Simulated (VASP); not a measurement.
# Ag3Sb (Dyscrasite) (Pmm2) in VASP: single point with r2SCAN

Aim: the single point of Ag3Sb (Dyscrasite) with r2SCAN.

Program: VASP 6.6.1. These are calculated values, not measurements. Logs are shortened: lines on timing, memory, paths and dates and some standing lists are left out, and cuts for length are marked.

### 1 The structure

It takes space group Pmm2 (No. 25, orthorhombic). The conventional cell has a = 3.301 Å, b = 4.644 Å, c = 5.165 Å, α = 90.00°, β = 90.00°, γ = 90.00°. Ag (site symmetry mm2) has 8 Ag at 2.89 to 3.30 Å and 4 Sb at 3.02 to 3.11 Å as nearest neighbours. Around Ag (site symmetry mm2) lie 10 Ag at 2.94 to 3.30 Å and 2 Sb at 2.95 Å. Around Ag (site symmetry mm2) lie 8 Ag at 2.89 to 3.30 Å and 4 Sb at 2.99 Å. Sb (site symmetry mm2) is surrounded by 10 Ag at 2.95 to 3.11 Å and 2 Sb at 3.30 Å.

### 2 Single point, r2SCAN

POSCAR

```
Ag3Sb
1.0
    3.3014027958      0.0000000000      0.0000000000
    0.0000000000      4.6438000633      0.0000000000
    0.0000000000      0.0000000000      5.1653192501
Ag Sb
3 1
Direct
    0.5000000000      0.0000000000      0.4937046313
    0.0000000000      0.5000000000      0.3559934760
    0.5000000000      0.5000000000      0.8269583810
    0.0000000000      0.0000000000      0.0033435118
```

INCAR.step1

```
ALGO = Normal
EDIFF = 1E-4
ENCUT = 520
GGA = PE
ISMEAR = -1
LASPH = True
LCHARG = False
LREAL = False
LWAVE = True
NBANDS = 27
NELM = 100
PREC = Accurate
SIGMA = 0.02
```

INCAR.step2

```
ALGO = Normal
EDIFF = 1E-7
ENCUT = 520
ISIF = 2
ISMEAR = -1
ISTART = 1
LASPH = True
LCHARG = True
LELF = True
LMIXTAU = True
LREAL = False
LVHAR = True
LWAVE = False
METAGGA = R2SCAN
NBANDS = 27
NELM = 100
PREC = Accurate
SIGMA = 0.02
```

KPOINTS

```
k-points
0
Gamma
  8 6 6
```

Potentials or basis: VASP PAW PBE potentials, release 64 (Ag, Sb).

Launch:

```sh
$ cat potpaw_PBE.64/Ag/POTCAR potpaw_PBE.64/Sb/POTCAR > POTCAR
$ cp INCAR.step1 INCAR
$ mpirun -np 1 vasp_std > vasp.out
$ cp INCAR.step2 INCAR
$ mpirun -np 1 vasp_std > vasp.out
```

OUTCAR:

```text
EDIFF = 1E-7
   ENCUT = 520
   ISIF = 2
   ISMEAR = -1
   ISTART = 1
   LASPH = True
   LREAL = False
   METAGGA = R2SCAN
   NELM = 100
   PREC = Accurate

 ion  position               nearest neighbor table
   1  0.500  0.000  0.494-   3 2.89   3 2.89   2 2.94   2 2.94   2 2.94   2 2.94   4 3.02   4 3.02
                             4 3.11   4 3.11
   2  0.000  0.500  0.356-   1 2.94   1 2.94   1 2.94   1 2.94   3 2.94   3 2.94   4 2.95   4 2.95
                             3 3.19   3 3.19
   3  0.500  0.500  0.827-   1 2.89   1 2.89   2 2.94   2 2.94   4 2.99   4 2.99   4 2.99   4 2.99
                             2 3.19   2 3.19
   4  0.000  0.000  0.003-   2 2.95   2 2.95   3 2.99   3 2.99   3 2.99   3 2.99   1 3.02   1 3.02
                             1 3.11   1 3.11

  LATTYP: Found a simple orthorhombic cell.
 ALAT       =     3.3014027958
 B/A-ratio  =     1.4066142033
 C/A-ratio  =     1.5645831695

  Lattice vectors:

 A1 = (   3.3014027958,   0.0000000000,   0.0000000000)
 A2 = (   0.0000000000,   4.6438000633,   0.0000000000)
 A3 = (   0.0000000000,   0.0000000000,   5.1653192501)

Analysis of symmetry for initial positions (statically):
=====================================================================
 Subroutine PRICEL returns:
 Original cell was already a primitive cell.

 Routine SETGRP: Setting up the symmetry group for a
 simple orthorhombic supercell.

 Subroutine GETGRP returns: Found  4 space group operations
 (whereof  4 operations were pure point group operations)
 out of a pool of  8 trial point group operations.

The static configuration has the point symmetry C_2v.

Analysis of symmetry for dynamics (positions and initial velocities):
=====================================================================
 Subroutine PRICEL returns:
 Original cell was already a primitive cell.

 Routine SETGRP: Setting up the symmetry group for a
 simple orthorhombic supercell.

 Subroutine GETGRP returns: Found  4 space group operations
 (whereof  4 operations were pure point group operations)
 out of a pool of  8 trial point group operations.

The dynamic configuration has the point symmetry C_2v.

 Subroutine INISYM returns: Found  4 space group operations
 (whereof  4 operations are pure point group operations),
 and found     1 'primitive' translations

----------------------------------------------------------------------------------------

                                     Primitive cell
[... 90 lines left out ...]
   LNONCOLLINEAR =      F non collinear calculations
   LSORBIT =      F    spin-orbit coupling
   LASPH  =      T    aspherical Exc in radial PAW
   ENCUT  =  520.0 eV  38.22 Ry    6.18 a.u.   6.14  8.63  9.60*2*pi/ulx,y,z
   NELM   =    100;   NELMIN=  2; NELMDL=  0     # of ELM steps
   EDIFF  = 0.1E-06   stopping-criterion for ELM
   LREAL  =      F    real-space projection
   EDIFFG = 0.1E-05   stopping-criterion for IOM
   NSW    =      0    number of steps for IOM
   IBRION =     -1    ionic relax: 0-MD 1-quasi-New 2-CG
   NFREE  =      0    steps in history (QN), initial steepest desc. (CG)
   ISIF   =      2    stress and relaxation
   ISYM   =      2    0-nonsym 1-usesym 2-fastsym
   POTIM  = 0.5000    time-step for ionic-motion
   TEBEG  =    0.0;   TEEND  =   0.0 temperature during run
   PSTRESS=    0.0 pullay stress
   NELECT =      38.0000    total number of electrons
   NUPDOWN=      -1.0000    fix difference up-down
   EMIN   =  10.00;   EMAX   =-10.00  energy-range for DOS
   EFERMI =   0.00;   METHOD = LEGACY
   ISMEAR =    -1;   SIGMA  =   0.02  broadening in eV -4-tet -1-fermi 0-gaus
   EFERMI_NEDOS =   21; number of points for ismear=-14 and -15
   IALGO  =     38    algorithm
   IMIX   =      4    mixing-type and parameters
     AMIX     =   0.40;   BMIX     =  1.00
     AMIX_MAG =   1.60;   BMIX_MAG =  1.00
  volume/ion in A,a.u.               =      19.80       133.60
  Fermi-wavevector in a.u.,A,eV,Ry     =   1.281680  2.422024 22.350342  1.642704
  Thomas-Fermi vector in A             =   2.414036
   LORBIT       =      0    0 simple, 1 ext, 2 COOP (PROOUT), +10 PAW based schemes
   METAGGA = R2SCAN    functional components
   LHFCALC =     F    Hartree Fock is set to
   AEXX    =    0.0000 exact exchange contribution
   IVDW    =     0    specifies the selected vdW correction
   LEPSILON=     F    determine dielectric tensor
   LRPA    =     F    only Hartree local field effects (RPA)
 non-spin polarized calculation
  energy-cutoff  :      520.00
  volume of cell :       79.19
 maximum number of plane-waves:      2156
 NGX is ok and might be reduce to    28
   NGX = 13   NGY = 17   NGZ = 19

 number of electron      38.0000003 magnetization

 Free energy of the ion-electron system (eV)
  ---------------------------------------------------
  ext. energy  EPLUGINS =         0.00000000
  ---------------------------------------------------
  free energy    TOTEN  =       -89.34426755 eV

  energy without entropy =      -89.34237804  energy(sigma->0) =      -89.34332279

 E-fermi :   8.4032     XC(G=0): -12.1166

 val. band max:        8.3893576260   @ k =   0.5000   0.5000   0.1667
 cond. band min:       8.4039771187   @ k =   0.3750   0.3333   0.0000
 fundamental gap:      0.0146194927
 Fermi energy:         8.4031848576

 k-point     1 :       0.0000    0.0000    0.0000
  band No.  band energies     occupation
      1      -3.4472      2.00000
      2       1.9274      2.00000
      3       2.2580      2.00000
      4       2.3312      2.00000
      5       2.4707      2.00000
      6       2.8945      2.00000
[... 709 lines left out ...]
     26      15.6760      0.00000
     27      15.6807      0.00000

 [... further k-points ...]
[... 5 lines left out ...]
  --------------------------------------------------------------------------------------
  -------------------------------------------------------------------------------------
  Total       -0.0223567     -0.0341778     -0.0036112      0.0000000      0.0000000      0.0000000
  in kB       -0.4523225     -0.6914901     -0.0730620      0.0000000      0.0000000      0.0000000
  external PRESSURE =      -0.4056249 kB  Pullay stress =       0.0000000 kB

 VOLUME and BASIS-vectors are now :
 -----------------------------------------------------------------------------
  energy-cutoff  :      520.00
  volume of cell :       79.19
      direct lattice vectors                 reciprocal lattice vectors
     3.301402796  0.000000000  0.000000000     0.302901543  0.000000000  0.000000000
     0.000000000  4.643800063  0.000000000     0.000000000  0.215340882  0.000000000
     0.000000000  0.000000000  5.165319250     0.000000000  0.000000000  0.193598876

 POSITION                                       TOTAL-FORCE (eV/Angst)
 -----------------------------------------------------------------------------------
      1.65070      0.00000      2.55014         0.000000      0.000000      0.000534
      0.00000      2.32190      1.83882         0.000000      0.000000     -0.006634
      1.65070      2.32190      4.27150         0.000000      0.000000      0.008354
      0.00000      0.00000      0.01727         0.000000      0.000000     -0.002254
 -----------------------------------------------------------------------------------
    total drift:                                0.000000     -0.000000     -0.000978

  FREE ENERGIE OF THE ION-ELECTRON SYSTEM (eV)
  ---------------------------------------------------
  free  energy   TOTEN  =       -89.3442675499 eV

  energy  without entropy=      -89.3423780368  energy(sigma->0) =      -89.34332279
```

Run time: 19 min. Hardware: 1 thread of AMD EPYC 7R13, shared host; peak memory 0.27 GiB.

Results:

- Free energy: -89.3443 eV
- Pressure: 0.0 GPa
- Largest force: 0.008 eV/Å
- Band gap on the k mesh: none (metal or under the smearing width)

Forces in eV/Å, atoms in the order of the input:
```
Ag   0.000  0.000  0.001
Ag   0.000  0.000 -0.007
Ag   0.000  0.000  0.008
Sb   0.000  0.000 -0.002
```

Caveat: the PAW data sets were made with another functional, which shifts forces and pressure a little.
